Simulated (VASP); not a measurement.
# HfSc (P-6m2) in VASP: a series of runs, part 2 of 2

VASP 6.6.1. The steps go on from the part before.

### 5 Single point, PBEsol

This run uses another cell than the first one, of 24.13 Å³/atom, 1.095 times its volume.

File INCAR:

```
SYSTEM = HfSc
ALGO = Normal ; EDIFF = 1E-7
ENCUT = 520 ; GGA = PS
ISIF = 2 ; ISMEAR = -1
LASPH = .TRUE. ; LCHARG = .TRUE.
LELF = .TRUE. ; LREAL = .FALSE.
LVHAR = .TRUE. ; LWAVE = .FALSE.
NBANDS = 18 ; NELM = 60
PREC = Accurate ; SIGMA = 0.15
```

File KPOINTS:

```
k-points
0
G
  10 10 6
  0 0 0
```

File POSCAR:

```
HfSc
1.0
    3.2827580475      0.0000000000      0.0000000000
   -1.6413790238      2.8429526424      0.0000000000
    0.0000000000      0.0000000000      5.1712962947
Hf Sc
1 1
Direct
    0.6666666667      0.3333333333      0.5000000000
    0.3333333333      0.6666666667      0.0000000000
```

Potentials or basis: VASP PAW PBE potentials, release 64 (Hf_pv, Sc_sv).

On the command line:

```bash
cat potpaw_PBE.64/Hf_pv/POTCAR potpaw_PBE.64/Sc_sv/POTCAR > POTCAR
mpirun -np 1 vasp_std > vasp.out
```

OUTCAR:

```text
SYSTEM = HfSc
   EDIFF = 1E-7
   ENCUT = 520
   GGA = PS
   ISIF = 2
   ISMEAR = -1
   LASPH = .TRUE.
   LREAL = .FALSE.
   NELM = 60
   PREC = Accurate

 ion  position               nearest neighbor table
   1  0.667  0.333  0.500-   2 3.21   2 3.21   2 3.21   2 3.21   2 3.21   2 3.21
   2  0.333  0.667  0.000-   1 3.21   1 3.21   1 3.21   1 3.21   1 3.21   1 3.21

  LATTYP: Found a hexagonal cell.
 ALAT       =     3.2827580475
 C/A-ratio  =     1.5752901127

  Lattice vectors:

 A1 = (   3.2827580475,   0.0000000000,   0.0000000000)
 A2 = (  -1.6413790238,   2.8429526424,   0.0000000000)
 A3 = (   0.0000000000,   0.0000000000,   5.1712962947)

Analysis of symmetry for initial positions (statically):
=====================================================================
 Subroutine PRICEL returns:
 Original cell was already a primitive cell.

 Routine SETGRP: Setting up the symmetry group for a
 hexagonal supercell.

 Subroutine GETGRP returns: Found 12 space group operations
 (whereof 12 operations were pure point group operations)
 out of a pool of 24 trial point group operations.

The static configuration has the point symmetry D_3h.

Analysis of symmetry for dynamics (positions and initial velocities):
=====================================================================
 Subroutine PRICEL returns:
 Original cell was already a primitive cell.

 Routine SETGRP: Setting up the symmetry group for a
 hexagonal supercell.

 Subroutine GETGRP returns: Found 12 space group operations
 (whereof 12 operations were pure point group operations)
 out of a pool of 24 trial point group operations.

The dynamic configuration has the point symmetry D_3h.

 Subroutine INISYM returns: Found 12 space group operations
 (whereof 12 operations are pure point group operations),
 and found     1 'primitive' translations

----------------------------------------------------------------------------------------

                                     Primitive cell

  volume of cell :      48.2623

  direct lattice vectors                    reciprocal lattice vectors
     3.282758048  0.000000000  0.000000000     0.304621902  0.175873489  0.000000000
    -1.641379024  2.842952642  0.000000000     0.000000000  0.351746978  0.000000000
     0.000000000  0.000000000  5.171296295     0.000000000  0.000000000  0.193375112

  length of vectors
     3.282758048  3.282758722  5.171296295     0.351747050  0.351746978  0.193375112

  position of ions in fractional coordinates (direct lattice)
     0.666666667  0.333333333  0.500000000
     0.333333333  0.666666667  0.000000000

  ion indices of the primitive-cell ions
   primitive index   ion index
                 1           1
                 2           2

----------------------------------------------------------------------------------------

 KPOINTS: k-points

Automatic generation of k-mesh.
 Grid dimensions read from file:
 generate k-points for:   10   10    6

 Generating k-lattice:

  Cartesian coordinates                     Fractional coordinates (reciprocal lattice)
     0.030462190  0.017587349  0.000000000     0.100000000  0.000000000  0.000000000
     0.000000000  0.035174698  0.000000000     0.000000000  0.100000000  0.000000000
     0.000000000  0.000000000  0.032229185     0.000000000  0.000000000  0.166666667

  Length of vectors
     0.035174705  0.035174698  0.032229185

  Shift w.r.t. Gamma in fractional coordinates (k-lattice)
     0.000000000  0.000000000  0.000000000

 Subroutine IBZKPT returns following result:
 ===========================================

 Found     56 irreducible k-points:

 Following reciprocal coordinates:
            Coordinates               Weight
  0.000000  0.000000  0.000000      1.000000
  0.100000  0.000000  0.000000      6.000000
  0.200000  0.000000  0.000000      6.000000
  0.300000  0.000000  0.000000      6.000000
  0.400000  0.000000  0.000000      6.000000
  0.500000  0.000000  0.000000      3.000000
[... 16 lines left out ...]
  0.300000  0.100000  0.166667     24.000000
  0.400000  0.100000  0.166667     24.000000
 [... further k-points ...]
   k-points           NKPTS =     56   k-points in BZ     NKDIM =     56   number of bands    NBANDS=     18
   number of dos      NEDOS =    301   number of ions     NIONS =      2
   total plane-waves  NPLWV =  23040
   dimension x,y,z NGX =    24 NGY =   24 NGZ =   40
   dimension x,y,z NGXF=    48 NGYF=   48 NGZF=   80
   ions per type =               1   1
   NGX,Y,Z   is equivalent  to a cutoff of  12.15, 12.15, 12.86 a.u.
   NGXF,Y,Z  is equivalent  to a cutoff of  24.31, 24.31, 25.72 a.u.
 SYSTEM =  HfSc
   PREC   = accura    normal or accurate (medium, high low for compatibility)
   ISTART =      0    job   : 0-new  1-cont  2-samecut
   ICHARG =      2    charge: 1-file 2-atom 10-const
   ISPIN  =      1    spin polarized calculation?
   LNONCOLLINEAR =      F non collinear calculations
   LSORBIT =      F    spin-orbit coupling
   LASPH  =      T    aspherical Exc in radial PAW
   ENCUT  =  520.0 eV  38.22 Ry    6.18 a.u.   6.10  6.10  9.62*2*pi/ulx,y,z
   NELM   =     60;   NELMIN=  2; NELMDL= -5     # of ELM steps
   EDIFF  = 0.1E-06   stopping-criterion for ELM
   LREAL  =      F    real-space projection
   EDIFFG = 0.1E-05   stopping-criterion for IOM
   NSW    =      0    number of steps for IOM
   IBRION =     -1    ionic relax: 0-MD 1-quasi-New 2-CG
   NFREE  =      0    steps in history (QN), initial steepest desc. (CG)
   ISIF   =      2    stress and relaxation
   ISYM   =      2    0-nonsym 1-usesym 2-fastsym
   POTIM  = 0.5000    time-step for ionic-motion
   TEBEG  =    0.0;   TEEND  =   0.0 temperature during run
   PSTRESS=    0.0 pullay stress
   NELECT =      21.0000    total number of electrons
   NUPDOWN=      -1.0000    fix difference up-down
   EMIN   =  10.00;   EMAX   =-10.00  energy-range for DOS
   EFERMI =   0.00;   METHOD = LEGACY
   ISMEAR =    -1;   SIGMA  =   0.15  broadening in eV -4-tet -1-fermi 0-gaus
   EFERMI_NEDOS =   21; number of points for ismear=-14 and -15
   IALGO  =     38    algorithm
   IMIX   =      4    mixing-type and parameters
     AMIX     =   0.40;   BMIX     =  1.00
     AMIX_MAG =   1.60;   BMIX_MAG =  1.00
  volume/ion in A,a.u.               =      24.13       162.85
  Fermi-wavevector in a.u.,A,eV,Ry     =   1.240543  2.344287 20.938657  1.538948
  Thomas-Fermi vector in A             =   2.374980
   LORBIT       =      0    0 simple, 1 ext, 2 COOP (PROOUT), +10 PAW based schemes
   GGA     = PS    functional components
   LHFCALC =     F    Hartree Fock is set to
   AEXX    =    0.0000 exact exchange contribution
   IVDW    =     0    specifies the selected vdW correction
   LEPSILON=     F    determine dielectric tensor
   LRPA    =     F    only Hartree local field effects (RPA)
 non-spin polarized calculation
  energy-cutoff  :      520.00
  volume of cell :       48.26
 maximum number of plane-waves:      1315
   NGX = 13   NGY = 13   NGZ = 19

 number of electron      20.9999998 magnetization

 Free energy of the ion-electron system (eV)
  ---------------------------------------------------
  ext. energy  EPLUGINS =         0.00000000
  ---------------------------------------------------
  free energy    TOTEN  =       -17.09720279 eV

  energy without entropy =      -16.90349767  energy(sigma->0) =      -17.00035023

 E-fermi :   3.8741     XC(G=0): -10.5720

 val. band max:        3.8428776134   @ k =   0.4000   0.0000   0.5000
 cond. band min:       3.8911613599   @ k =   0.4000   0.1000   0.5000
 fundamental gap:      0.0482837465
 Fermi energy:         3.8740770241

 k-point     1 :       0.0000    0.0000    0.0000
  band No.  band energies     occupation
      1     -45.1940      2.00000
      2     -26.8087      2.00000
      3     -26.4672      2.00000
      4     -26.4672      2.00000
      5     -23.9008      2.00000
      6     -23.7637      2.00000
[... 10 lines left out ...]
     17       6.3507      0.00000
     18       8.3491      0.00000

 k-point     2 :       0.1000    0.0000    0.0000
  band No.  band energies     occupation
      1     -45.1904      2.00000
      2     -26.8010      2.00000
      3     -26.5089      2.00000
      4     -26.4771      2.00000
      5     -23.8993      2.00000
      6     -23.7924      2.00000
[... 10 lines left out ...]
     17       6.1821      0.00000
     18       8.4423      0.00000
[... 442 lines left out ...]
 k-point    24 :       0.4000    0.1000    0.1667
  band No.  band energies     occupation
      1     -45.1561      2.00000
      2     -26.8693      2.00000
      3     -26.7293      2.00000
      4     -26.5923      2.00000
      5     -24.0394      2.00000
      6     -23.8839      2.00000
[... 10 lines left out ...]
     17       8.2897      0.00000
     18       9.5353      0.00000

 [... further k-points ...]
[... 5 lines left out ...]
  --------------------------------------------------------------------------------------
  -------------------------------------------------------------------------------------
  Total       -1.8432351     -1.8432361     -1.6508474      0.0000000      0.0000000      0.0000000
  in kB      -61.1904154    -61.1904489    -54.8036641      0.0000000      0.0000000      0.0000000
  external PRESSURE =     -59.0615095 kB  Pullay stress =       0.0000000 kB

 VOLUME and BASIS-vectors are now :
 -----------------------------------------------------------------------------
  energy-cutoff  :      520.00
  volume of cell :       48.26
      direct lattice vectors                 reciprocal lattice vectors
     3.282758048  0.000000000  0.000000000     0.304621902  0.175873489  0.000000000
    -1.641379024  2.842952642  0.000000000     0.000000000  0.351746978  0.000000000
     0.000000000  0.000000000  5.171296295     0.000000000  0.000000000  0.193375112

 POSITION                                       TOTAL-FORCE (eV/Angst)
 -----------------------------------------------------------------------------------
      1.64138      0.94765      2.58565         0.000000      0.000000      0.000000
     -0.00000      1.89530      0.00000        -0.000000      0.000000      0.000000
 -----------------------------------------------------------------------------------
    total drift:                                0.000000      0.000001     -0.000000

  FREE ENERGIE OF THE ION-ELECTRON SYSTEM (eV)
  ---------------------------------------------------
  free  energy   TOTEN  =       -17.0972027853 eV

  energy  without entropy=      -16.9034976659  energy(sigma->0) =      -17.00035023
```

stdout:

```text
POSCAR found type information on POSCAR HfSc
 POSCAR found :  2 types and       2 ions
 scaLAPACK will be used
 -----------------------------------------------------------------------------
|                                                                             |
|                                                                             |
|     You enforced a specific xc type in the INCAR file but a different       |
|     I HOPE YOU KNOW WHAT YOU ARE DOING!                                     |
|                                                                             |
 -----------------------------------------------------------------------------

 LDA part: xc-table for (Slater+PW92), standard interpolation
 POSCAR, INCAR and KPOINTS ok, starting setup
 FFT: planning ... GRIDC
 FFT: planning ... GRID_SOFT
 FFT: planning ... GRID
 WAVECAR not read
 entering main loop
```

Wall time 35 s (1 thread of Intel Xeon Platinum 8259CL at 2.50GHz (Skylake/Cascade Lake), shared host); peak memory 0.19 GiB.

What came out:

| Property | Result |
| --- | --- |
| Free energy | -17.0972 eV |
| Pressure | -5.9 GPa |
| Band gap on the k mesh | none (metal or under the smearing width) |

Caveat: the PAW data sets were made with another functional, which shifts forces and pressure a little. The run has no spin-orbit coupling, so splittings on Hf are missing.

### 6 Single point, PBEsol

This run uses another cell than the first one, of 24.83 Å³/atom, 1.126 times its volume.

File INCAR:

```
SYSTEM = HfSc
ALGO = Normal
EDIFF = 1E-6
ENCUT = 520
GGA = PS
ISIF = 2
ISMEAR = -1
LASPH = .TRUE.
LCHARG = .FALSE.
LREAL = .FALSE.
LWAVE = .FALSE.
NBANDS = 18
NELM = 100
PREC = Accurate
SIGMA = 0.15
```

KPOINTS is that of step 5.

File POSCAR:

```
HfSc
1.0
    3.3140242916      0.0000000000      0.0000000000
   -1.6570121458      2.8700300115      0.0000000000
    0.0000000000      0.0000000000      5.2205496999
Hf Sc
1 1
Direct
    0.6666666667      0.3333333333      0.5000000000
    0.3333333333      0.6666666667      0.0000000000
```

Potentials or basis: VASP PAW PBE potentials, release 64 (Hf_pv, Sc_sv).

On the command line:

```bash
cat potpaw_PBE.64/Hf_pv/POTCAR potpaw_PBE.64/Sc_sv/POTCAR > POTCAR
mpirun -np 1 vasp_std > vasp.out
```

OUTCAR:

```text
SYSTEM = HfSc
   EDIFF = 1E-6
   ENCUT = 520
   GGA = PS
   ISIF = 2
   ISMEAR = -1
   LASPH = .TRUE.
   LREAL = .FALSE.
   NELM = 100
   PREC = Accurate

 ion  position               nearest neighbor table
   1  0.667  0.333  0.500-   2 3.24   2 3.24   2 3.24   2 3.24   2 3.24   2 3.24
   2  0.333  0.667  0.000-   1 3.24   1 3.24   1 3.24   1 3.24   1 3.24   1 3.24

  LATTYP: Found a hexagonal cell.
 ALAT       =     3.3140242916
 C/A-ratio  =     1.5752901127

  Lattice vectors:

 A1 = (   3.3140242916,   0.0000000000,   0.0000000000)
 A2 = (  -1.6570121458,   2.8700300115,   0.0000000000)
 A3 = (   0.0000000000,   0.0000000000,   5.2205496999)

Analysis of symmetry for initial positions (statically):
=====================================================================
 Subroutine PRICEL returns:
 Original cell was already a primitive cell.

 Routine SETGRP: Setting up the symmetry group for a
 hexagonal supercell.

 Subroutine GETGRP returns: Found 12 space group operations
 (whereof 12 operations were pure point group operations)
 out of a pool of 24 trial point group operations.

[... 156 lines left out ...]
  ext. energy  EPLUGINS =         0.00000000
  ---------------------------------------------------
  free energy    TOTEN  =       -17.03874545 eV

  energy without entropy =      -16.84059772  energy(sigma->0) =      -16.93967159

 E-fermi :   3.7042     XC(G=0): -10.4504

 val. band max:        3.6870471754   @ k =   0.2000   0.1000   0.1667
 cond. band min:       3.7050445419   @ k =   0.3000   0.3000   0.5000
 fundamental gap:      0.0179973665
 Fermi energy:         3.7042283025

 k-point     1 :       0.0000    0.0000    0.0000
  band No.  band energies     occupation
      1     -45.4475      2.00000
      2     -27.0524      2.00000
      3     -26.7407      2.00000
      4     -26.7407      2.00000
      5     -24.1493      2.00000
      6     -24.0259      2.00000
[... 481 lines left out ...]
      5     -24.2756      2.00000
      6     -24.1323      2.00000
[... 10 lines left out ...]
     17       7.9751      0.00000
     18       9.1759      0.00000

 [... further k-points ...]
[... 5 lines left out ...]
  --------------------------------------------------------------------------------------
  -------------------------------------------------------------------------------------
  Total       -2.4305562     -2.4305575     -2.2188098      0.0000000     -0.0000000      0.0000000
  in kB      -78.4256073    -78.4256502    -71.5932849      0.0000000     -0.0000000      0.0000000
  external PRESSURE =     -76.1481808 kB  Pullay stress =       0.0000000 kB

 VOLUME and BASIS-vectors are now :
 -----------------------------------------------------------------------------
  energy-cutoff  :      520.00
  volume of cell :       49.65
      direct lattice vectors                 reciprocal lattice vectors
     3.314024292  0.000000000  0.000000000     0.301747939  0.174214206  0.000000000
    -1.657012146  2.870030011  0.000000000     0.000000000  0.348428412  0.000000000
     0.000000000  0.000000000  5.220549700     0.000000000  0.000000000  0.191550710

 POSITION                                       TOTAL-FORCE (eV/Angst)
 -----------------------------------------------------------------------------------
      1.65701      0.95668      2.61027        -0.000000      0.000000      0.000000
     -0.00000      1.91335      0.00000         0.000000     -0.000000      0.000000
 -----------------------------------------------------------------------------------
    total drift:                                0.000000      0.000001     -0.000000

  FREE ENERGIE OF THE ION-ELECTRON SYSTEM (eV)
  ---------------------------------------------------
  free  energy   TOTEN  =       -17.0387454487 eV

  energy  without entropy=      -16.8405977242  energy(sigma->0) =      -16.93967159
```

It took 45 s on 1 thread of Intel Xeon Platinum 8259CL at 2.50GHz (Skylake/Cascade Lake), shared host; peak memory 0.21 GiB.

Results:

```
Free energy            : -17.0387 eV
Pressure               : -7.6 GPa
Band gap on the k mesh : none (metal or under the smearing width)
```

Stress tensor (GPa, compression positive):
```
-7.84  0.00  0.00
 0.00 -7.84  0.00
 0.00  0.00 -7.16
```

Levels at points of the mesh, in eV from the Fermi level:
| k point | band 7 | band 8 | band 9 | band 10 | band 11 | band 12 | band 13 | band 14 | band 15 | band 16 |
| --- | --- | --- | --- | --- | --- | --- | --- | --- | --- | --- |
| (0.00, 0.00, 0.00) | -27.73 | -6.08 | -2.40 | 0.54 | 1.45 | 1.45 | 1.71 | 2.03 | 2.03 | 2.41 |
| (0.50, 0.00, 0.00) | -27.79 | -2.55 | -1.41 | -1.25 | -0.53 | 1.13 | 1.19 | 1.77 | 3.86 | 4.70 |
| (0.00, 0.00, 0.50) | -27.73 | -5.01 | -3.62 | 0.39 | 0.92 | 1.28 | 1.28 | 1.48 | 1.48 | 3.51 |
| (0.50, 0.00, 0.50) | -27.79 | -2.48 | -2.05 | -0.36 | -0.06 | 1.13 | 1.21 | 2.36 | 2.60 | 3.91 |

Caveat: the PAW data sets were made with another functional, which shifts forces and pressure a little. The run has no spin-orbit coupling, so splittings on Hf are missing.

### 7 Overview

| cell | gap on the mesh (eV) | pressure (GPa) |
| --- | --- | --- |
| P-6m2, 22.04 Å³/atom | none | 0.9 |
| P-6m2, 22.74 Å³/atom | none | -1.7 |
| P-6m2, 23.44 Å³/atom | none | -4.0 |
| P-6m2, 24.13 Å³/atom | none | -5.9 |
| P-6m2, 24.83 Å³/atom | none | -7.6 |

Alike in all rows: task single point; level PBEsol; potentials or basis VASP PAW PBE potentials, release 64 (Hf_pv, Sc_sv); no spin polarisation; k mesh 10 × 10 × 6; cutoff (eV) 520; smearing fermi-dirac 0.15 eV.

Every run on the cell as given and a fine mesh finds a metal.

Caveats: the PAW data sets were made with another functional, which shifts forces and pressure a little.

Absolute energies hang on the potentials; compare differences alone.
